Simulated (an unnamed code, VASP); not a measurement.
# MoPO5 in two plane-wave programs, part 2 of 2

One calculation is typed for both programs; each brings its own data sets. How far apart do they land? The two relaxations start from unlike cells of this crystal (the structure described is the unnamed code's start), so only their ends are compared.

VASP 6.6.1 and the unnamed code.

So far: The structure; the unnamed code: relaxation of cell and atoms, PBEsol with D3(BJ).

**3. VASP: relaxation of cell and atoms, PBEsol with D3(BJ)**

Level of this step: PBEsol with D3(BJ), spin-polarised from an antiferromagnetic start; plane waves and PAW (Mo_sv, P, O) (VASP).

Its own start cell and the same functional, mesh and smearing now go to VASP, with its own data sets.

Lines of VASP's logs that name or quote its potential files are left out.

Contents of INCAR:

```
SYSTEM = MoPO5
PREC = Accurate
ENCUT = 600
EDIFF = 1E-07
NELM = 200
ISMEAR = 0
SIGMA = 0.02
LREAL = .FALSE.
ALGO = Normal
GGA = PS
IVDW = 12
NBANDS = 70
ISPIN = 2
MAGMOM = 0.37 -0.37 -0 -0 0.02 0.02 0.02 0.02 0.04 -0.04 -0.02 -0.02 -0.02 -0.02
LASPH = .TRUE.
LMAXMIX = 4
LORBIT = 11
LWAVE = .FALSE.
LCHARG = .FALSE.
ISIF = 3
IBRION = 2
NSW = 80
EDIFFG = -0.005
GGA_COMPAT = .FALSE.
NELMIN = 4
KPAR = 4
```

Contents of POSCAR:

```
MoPO5
1.0
    6.1859073389     -0.0000008792      0.0000000000
    0.0000008792      6.1859073389      0.0000000000
    0.0000000000      0.0000000000      4.0812771383
Mo P O
2 2 10
Direct
    0.0000000000      0.4999999194      0.8065304111
    0.4999999194      0.0000000000      0.1934695889
    0.4999999194      0.4999999194      0.4999998814
    0.0000000000      0.0000000000      0.4999998814
    0.6936618853      0.5606856185      0.7169774909
    0.0606856991      0.8063380342      0.7169774909
    0.9393143009      0.1936618047      0.7169774909
    0.3063381147      0.4393142203      0.7169774909
    0.4999999194      0.0000000000      0.7773753212
    0.0000000000      0.4999999194      0.2226246788
    0.1936618047      0.0606856991      0.2830225091
    0.5606856185      0.3063381147      0.2830225091
    0.4393142203      0.6936618853      0.2830225091
    0.8063380342      0.9393143009      0.2830225091
```

Contents of KPOINTS:

```
Automatic mesh
0
Gamma
4 4 6
0 0 0
```

PAW data sets: Mo_sv, P and O (PBE family, release 64).

Command:

```
$ mpirun -np 4 vasp_std
```

Numbers of over 12 decimals in the logs are rounded to 6 here.

The log of the run:

```text
[banner, memory and clock lines left out]
running    4 mpi-ranks, on    1 nodes
 distrk:  each k-point on    1 cores,    4 groups
 distr:  one band on    1 cores,    1 groups

 POSCAR found type information on POSCAR MoP O
 POSCAR found :  3 types and      14 ions
|                                                                             |
|               ----> ADVICE to this user running VASP <----                  |
|                                                                             |
|     You enforced a specific xc type in the INCAR file but a different       |
|     [... a line on the potential file left out ...]
|     I HOPE YOU KNOW WHAT YOU ARE DOING!                                     |
|                                                                             |

 LDA part: xc-table for (Slater+PW92), standard interpolation
 POSCAR, INCAR and KPOINTS ok, starting setup
 FFT: planning ... GRIDC
 FFT: planning ... GRID_SOFT
 FFT: planning ... GRID
 WAVECAR not read
 entering main loop
       N       E                     dE             d eps       ncg     rms          rms(c)
DAV:   1     0.852251092815E+03    0.85225E+03   -0.61534E+04  6872   0.155E+03
DAV:   2    -0.856253410750E+02   -0.93788E+03   -0.90127E+03  7838   0.399E+02
DAV:   3    -0.134973247243E+03   -0.49348E+02   -0.48811E+02  7984   0.933E+01
DAV:   4    -0.135499396213E+03   -0.52615E+00   -0.52457E+00  8096   0.102E+01
DAV:   5    -0.135504750042E+03   -0.53538E-02   -0.53523E-02  7776   0.102E+00    0.810E+01
DAV:   6    -0.117615800040E+03    0.17889E+02   -0.64829E+01  7056   0.411E+01    0.242E+01
DAV:   7    -0.117271650020E+03    0.34415E+00   -0.11471E+01  7242   0.197E+01    0.250E+01
DAV:   8    -0.116210929036E+03    0.10607E+01   -0.10741E+00  7408   0.716E+00    0.866E+00
DAV:   9    -0.116208182998E+03    0.27460E-02   -0.51705E-01  7592   0.337E+00    0.217E+00
DAV:  10    -0.116184683162E+03    0.23500E-01   -0.44006E-02  8026   0.127E+00    0.789E-01
DAV:  11    -0.116186865038E+03   -0.21819E-02   -0.17237E-02  7532   0.531E-01    0.388E-01
DAV:  12    -0.116186040427E+03    0.82461E-03   -0.18222E-03  8410   0.273E-01    0.159E-01
DAV:  13    -0.116186096567E+03   -0.56140E-04   -0.44394E-04  7370   0.870E-02    0.331E-02
DAV:  14    -0.116186109373E+03   -0.12805E-04   -0.13863E-05  8026   0.175E-02    0.132E-02
DAV:  15    -0.116186112196E+03   -0.28232E-05   -0.40756E-06  8022   0.104E-02    0.844E-03
DAV:  16    -0.116186112871E+03   -0.67502E-06   -0.10801E-06  7628   0.425E-03    0.513E-03
DAV:  17    -0.116186112888E+03   -0.17282E-07   -0.10699E-07  5398   0.198E-03
   1 F= -.11821174E+03 E0= -.11821174E+03  d E =-.118212E+03  mag=     0.0000
 curvature:   0.00 expect dE= 0.000E+00 dE for cont linesearch  0.000E+00
 trial: gam= 0.00000 g(F)=  0.158E-04 g(S)=  0.206E-04 ort = 0.000E+00 (trialstep = 0.100E+01)
 search vector abs. value=  0.364E-04
 bond charge predicted
       N       E                     dE             d eps       ncg     rms          rms(c)
DAV:   1    -0.116187081437E+03   -0.96857E-03   -0.75550E-03  7004   0.432E-01    0.154E-01
DAV:   2    -0.116186977557E+03    0.10388E-03   -0.32690E-04  7550   0.976E-02    0.597E-02
DAV:   3    -0.116186964847E+03    0.12710E-04   -0.52801E-05  7730   0.310E-02    0.319E-02
DAV:   4    -0.116186961769E+03    0.30784E-05   -0.49025E-06  7454   0.140E-02    0.108E-02
DAV:   5    -0.116186960850E+03    0.91923E-06   -0.10741E-06  7684   0.463E-03    0.638E-03
DAV:   6    -0.116186960285E+03    0.56418E-06   -0.14187E-07  5148   0.173E-03    0.215E-03
DAV:   7    -0.116186960105E+03    0.18026E-06   -0.29681E-08  3702   0.119E-03    0.154E-03
DAV:   8    -0.116186960015E+03    0.90104E-07   -0.89415E-09  3648   0.598E-04
   2 F= -.11821171E+03 E0= -.11821171E+03  d E =0.265579E-04  mag=     0.0000
 trial-energy change:    0.000027  1 .order    0.000026   -0.000036    0.000087
 step:   0.2836(harm=  0.2937)  dis= 0.00008  next Energy=  -118.211745 (dE=-0.513E-05)
 bond charge predicted
       N       E                     dE             d eps       ncg     rms          rms(c)
DAV:   1    -0.116186425628E+03    0.53448E-03   -0.38868E-03  6932   0.310E-01    0.110E-01
DAV:   2    -0.116186371426E+03    0.54203E-04   -0.16815E-04  7564   0.699E-02    0.427E-02
DAV:   3    -0.116186365846E+03    0.55799E-05   -0.27073E-05  7700   0.221E-02    0.228E-02
DAV:   4    -0.116186364770E+03    0.10759E-05   -0.24539E-06  7452   0.991E-03    0.777E-03
DAV:   5    -0.116186365100E+03   -0.32948E-06   -0.54069E-07  7614   0.328E-03    0.457E-03
DAV:   6    -0.116186365503E+03   -0.40381E-06   -0.70880E-08  3996   0.123E-03    0.152E-03
DAV:   7    -0.116186365639E+03   -0.13546E-06   -0.16039E-08  3564   0.861E-04    0.108E-03
DAV:   8    -0.116186365698E+03   -0.59115E-07   -0.46892E-09  3540   0.429E-04
   3 F= -.11821174E+03 E0= -.11821174E+03  d E =-.499133E-05  mag=     0.0000
 curvature:  -0.15 expect dE=-0.108E-05 dE for cont linesearch -0.236E-10
 trial: gam= 0.20455 g(F)=  0.710E-05 g(S)=  0.259E-06 ort =-0.765E-07 (trialstep = 0.857E+00)
 search vector abs. value=  0.885E-05
 reached required accuracy - stopping structural energy minimisation
```

Parts of OUTCAR (step 3):

```text
ion  position               nearest neighbor table
   1  0.000  0.500  0.807-  10 1.70   8 1.97   7 1.97   5 1.97   6 1.97  10 2.38
   2  0.500  0.000  0.193-   9 1.70  11 1.97  13 1.97  12 1.97  14 1.97   9 2.38
   3  0.500  0.500  0.500-  12 1.54   8 1.54  13 1.54   5 1.54
   4  0.000  0.000  0.500-  11 1.54   7 1.54  14 1.54   6 1.54
   5  0.694  0.561  0.717-   3 1.54   1 1.97
   6  0.061  0.806  0.717-   4 1.54   1 1.97
   7  0.939  0.194  0.717-   4 1.54   1 1.97
   8  0.306  0.439  0.717-   3 1.54   1 1.97
   9  0.500  0.000  0.777-   2 1.70   2 2.38
  10  0.000  0.500  0.223-   1 1.70   1 2.38
  11  0.194  0.061  0.283-   4 1.54   2 1.97
  12  0.561  0.306  0.283-   3 1.54   2 1.97
  13  0.439  0.694  0.283-   3 1.54   2 1.97
  14  0.806  0.939  0.283-   4 1.54   2 1.97

  LATTYP: Found a simple tetragonal cell.
 ALAT       =     6.1859073389
 C/A-ratio  =     0.6597701703

 Subroutine GETGRP returns: Found  8 space group operations
 (whereof  4 operations were pure point group operations)

The static configuration has the point symmetry S_4 .
 The point group associated with its full space group is C_4h.

 Found     24 irreducible k-points:

   k-points           NKPTS =     24   k-points in BZ     NKDIM =     24   number of bands    NBANDS=     70

   dimension x,y,z NGX =    50 NGY =   50 NGZ =   36
   dimension x,y,z NGXF=   100 NGYF=  100 NGZF=   72

   ENCUT  =  600.0 eV  44.10 Ry    6.64 a.u.  12.35 12.35  8.15*2*pi/ulx,y,z

   NELECT =      98.0000    total number of electrons

 k-points in reciprocal lattice and weights: Automatic mesh
   0.00000000  0.00000000  0.00000000       0.010
   0.25000000  0.00000000  0.00000000       0.042
   0.50000000  0.00000000  0.00000000       0.021
   0.25000000  0.25000000  0.00000000       0.042
   0.50000000  0.25000000  0.00000000       0.042
   0.50000000  0.50000000  0.00000000       0.010
   0.00000000  0.00000000  0.16666667       0.021
   0.25000000  0.00000000  0.16666667       0.083
   0.50000000  0.00000000  0.16666667       0.042
[...]
0.50000000  0.25000000  0.50000000       0.042
   0.50000000  0.50000000  0.50000000       0.010

 Edisp (eV)   -2.02475

 average (electrostatic) potential at core
       1 -78.0979       2 -78.0979       3 -85.6565       4 -85.6565       5 -70.8632
       6 -70.8632       7 -70.8633       8 -70.8633       9 -71.3380      10 -71.3380
      11 -70.8633      12 -70.8633      13 -70.8632      14 -70.8632

 E-fermi :   5.6036

 spin component 1
 k-point     1 :       0.0000    0.0000    0.0000
  band No.  band energies     occupation
    ...
     45       2.0608      1.00000
     46       2.1495      1.00000
     47       2.1495      1.00000
     48       2.7588      1.00000
     49       5.3686      1.00000
     50       6.4331      0.00000
     51       6.5363      0.00000
     52       6.5363      0.00000
     53       6.8190      0.00000
     54       6.8190      0.00000
    ...

 k-point     2 :       0.2500    0.0000    0.0000
  band No.  band energies     occupation
    ...
     45       2.0636      1.00000
     46       2.0971      1.00000
     47       2.2226      1.00000
     48       2.7566      1.00000
     49       5.4035      1.00000
     50       6.3311      0.00000
     51       6.3941      0.00000
     52       6.5294      0.00000
     53       6.7215      0.00000
     54       6.8128      0.00000
    ...

 k-point     3 :       0.5000    0.0000    0.0000
  band No.  band energies     occupation
    ...
     45       2.1065      1.00000
     46       2.1137      1.00000
     47       2.5295      1.00000
     48       2.5691      1.00000
     49       5.4760      1.00000
     50       6.0930      0.00000
     51       6.3999      0.00000
     52       6.4743      0.00000
     53       6.6083      0.00000
     54       6.8095      0.00000
    ...

 k-point     4 :       0.2500    0.2500    0.0000
  band No.  band energies     occupation
    ...
     45       2.1491      1.00000
     46       2.1977      1.00000
     47       2.2607      1.00000
     48       2.7618      1.00000
     49       5.3758      1.00000
     50       6.2834      0.00000
     51       6.3566      0.00000
     52       6.3683      0.00000
     53       6.6167      0.00000
     54       6.7946      0.00000
    ...

 k-point     5 :       0.5000    0.2500    0.0000
  band No.  band energies     occupation
    ...
     45       2.1828      1.00000
     46       2.2303      1.00000
     47       2.5701      1.00000
     48       2.6112      1.00000
     49       5.3943      1.00000
     50       6.1157      0.00000
     51       6.3212      0.00000
     52       6.3709      0.00000
     53       6.4419      0.00000
     54       6.7388      0.00000
    ...

 k-point     6 :       0.5000    0.5000    0.0000
  band No.  band energies     occupation
    ...
     45       2.2444      1.00000
     46       2.3008      1.00000
     47       2.6573      1.00000
     48       2.6573      1.00000
     49       5.3613      1.00000
     50       6.1293      0.00000
     51       6.1293      0.00000
     52       6.4001      0.00000
     53       6.4337      0.00000
     54       6.4338      0.00000
    ...

 Edisp (eV)   -2.02538

  Total       0.00607     0.00607    -0.00125     0.00000     0.00000     0.00000
  in kB       0.06226     0.06226    -0.01282     0.00001     0.00000     0.00000
  external pressure =        0.04 kB  Pullay stress =        0.00 kB

  energy-cutoff  :      600.00
  volume of cell :      156.19
      direct lattice vectors                 reciprocal lattice vectors
     6.186118960 -0.000000886  0.000000000     0.161652242 -0.000000023  0.000000000
     0.000000886  6.186118960 -0.000000000     0.000000023  0.161652242 -0.000000000
     0.000000000  0.000000000  4.081513826     0.000000000  0.000000000  0.245007133

 POSITION                                       TOTAL-FORCE (eV/Angst)
 -----------------------------------------------------------------------------------
      0.00000      3.09306      3.29184         0.000000     -0.000000      0.004879
      3.09306     -0.00000      0.78967        -0.000000     -0.000000     -0.004879
      3.09306      3.09306      2.04076         0.000000     -0.000000      0.000000
      0.00000      0.00000      2.04076         0.000000     -0.000000      0.000000
      4.29116      3.46849      2.92636         0.000552      0.000039     -0.002951
      0.37543      4.98802      2.92636         0.000039     -0.000552     -0.002951
      5.81069      1.19809      2.92636        -0.000039      0.000552     -0.002951
      1.89496      2.71763      2.92636        -0.000552     -0.000039     -0.002951
      3.09306     -0.00000      3.17282         0.000000     -0.000000      0.003706
      0.00000      3.09306      0.90869         0.000000     -0.000000     -0.003706
      1.19810      0.37543      1.15515         0.000552      0.000039      0.002951
      3.46849      1.89496      1.15515         0.000039     -0.000552      0.002951
      2.71763      4.29116      1.15515        -0.000039      0.000552      0.002951
      4.98802      5.81069      1.15515        -0.000552     -0.000039      0.002951
 -----------------------------------------------------------------------------------
    total drift:                                0.002807     -0.001130      0.000106

  FREE ENERGIE OF THE ION-ELECTRON SYSTEM (eV)
  ---------------------------------------------------
  free  energy   TOTEN  =      -118.2117447879 eV

  energy  without entropy=     -118.2117447879  energy(sigma->0) =     -118.21174479

 reached required accuracy - stopping structural energy minimisation

 total charge
# of ion       s       p       d       tot
------------------------------------------
    1        2.355   6.306   3.815  12.476
    2        2.355   6.306   3.815  12.476
    3        0.904   1.516   0.000   2.419
    4        0.904   1.516   0.000   2.419
    5        1.556   3.606   0.000   5.161
    6        1.556   3.606   0.000   5.161
    7        1.556   3.606   0.000   5.161
    8        1.556   3.606   0.000   5.161
    9        1.589   3.416   0.000   5.005
   10        1.589   3.416   0.000   5.005
   11        1.556   3.606   0.000   5.161
   12        1.556   3.606   0.000   5.161
   13        1.556   3.606   0.000   5.161
   14        1.556   3.606   0.000   5.161
--------------------------------------------------
tot         22.142  51.320   7.631  81.093

 magnetization (x)
# of ion       s       p       d       tot
------------------------------------------
    1        0.006   0.006   0.776   0.787
    2       -0.006  -0.006  -0.776  -0.787
    3        0.000   0.000   0.000   0.000
    4        0.000   0.000   0.000   0.000
    5        0.000   0.019   0.000   0.019
    6        0.000   0.019   0.000   0.019
    7        0.000   0.019   0.000   0.019
    8        0.000   0.019   0.000   0.019
    9        0.001   0.042   0.000   0.043
   10       -0.001  -0.042   0.000  -0.043
   11       -0.000  -0.019   0.000  -0.019
   12       -0.000  -0.019   0.000  -0.019
   13       -0.000  -0.019   0.000  -0.019
   14       -0.000  -0.019   0.000  -0.019
--------------------------------------------------
tot          0.000   0.000   0.000   0.000

[... 3 further parts left out ...]
```

**4. Differences**

Known differences besides the potentials themselves: VASP starts from the moments at which the unnamed code ended; the cutoff is 420 eV in the unnamed code and 600 eV in VASP; the unnamed code makes its cores anew for this functional, VASP keeps those of its PBE data sets; the unnamed code adds a Pulay correction to the stress that steers its cell, VASP none; site moments are counted in spheres of each program's own size. Total energies have different zeros and are not compared.

Both answers:

```csv
quantity,unnamed code,VASP,difference
volume (Å³),157.81,156.19,+1.04 %
"edge a after relaxation, in the typed setting (Å)",6.181,6.186,-0.07 %
"edge c after relaxation, in the typed setting (Å)",4.130,4.082,+1.19 %
moment on Mo1 (μB),0.37,0.79,-0.42
moment on Mo2 (μB),-0.37,-0.79,+0.42
```

The two runs ended with unlike total or site moments, perhaps in different magnetic states; the other differences may follow from that, so they don't measure the programs' precision.

**5. Results**

- difference in moment on Mo1 (relaxation of cell and atoms, PBEsol with D3(BJ)): -0.42 μB

In words: The difference in moment on Mo1 is -0.42 μB (relaxation of cell and atoms, PBEsol with D3(BJ)). The runs of the relaxation of cell and atoms, PBEsol with D3(BJ) pair ended with unlike moments, so it says little about numerical agreement. What causes the difference of the relaxation of cell and atoms, PBEsol with D3(BJ) pair stays open here. How closely two codes agree says nothing of how well the functional describes the real material.

[Lines on the potential files, build, host, timing and source positions are cut from VASP's logs without a mark.]

[Logs are printed without paths, hosts, clocks, repeated set-up lines and the standing remarks that a program may print on its own settings, such as how far it seeks lower states.]

[Hosts, paths, dates, database ids (printed as entryN), source tags and the programs' standing remarks are cut or masked in the printed files.]

[VASP runs that did not converge can be left out without a line of their own.]
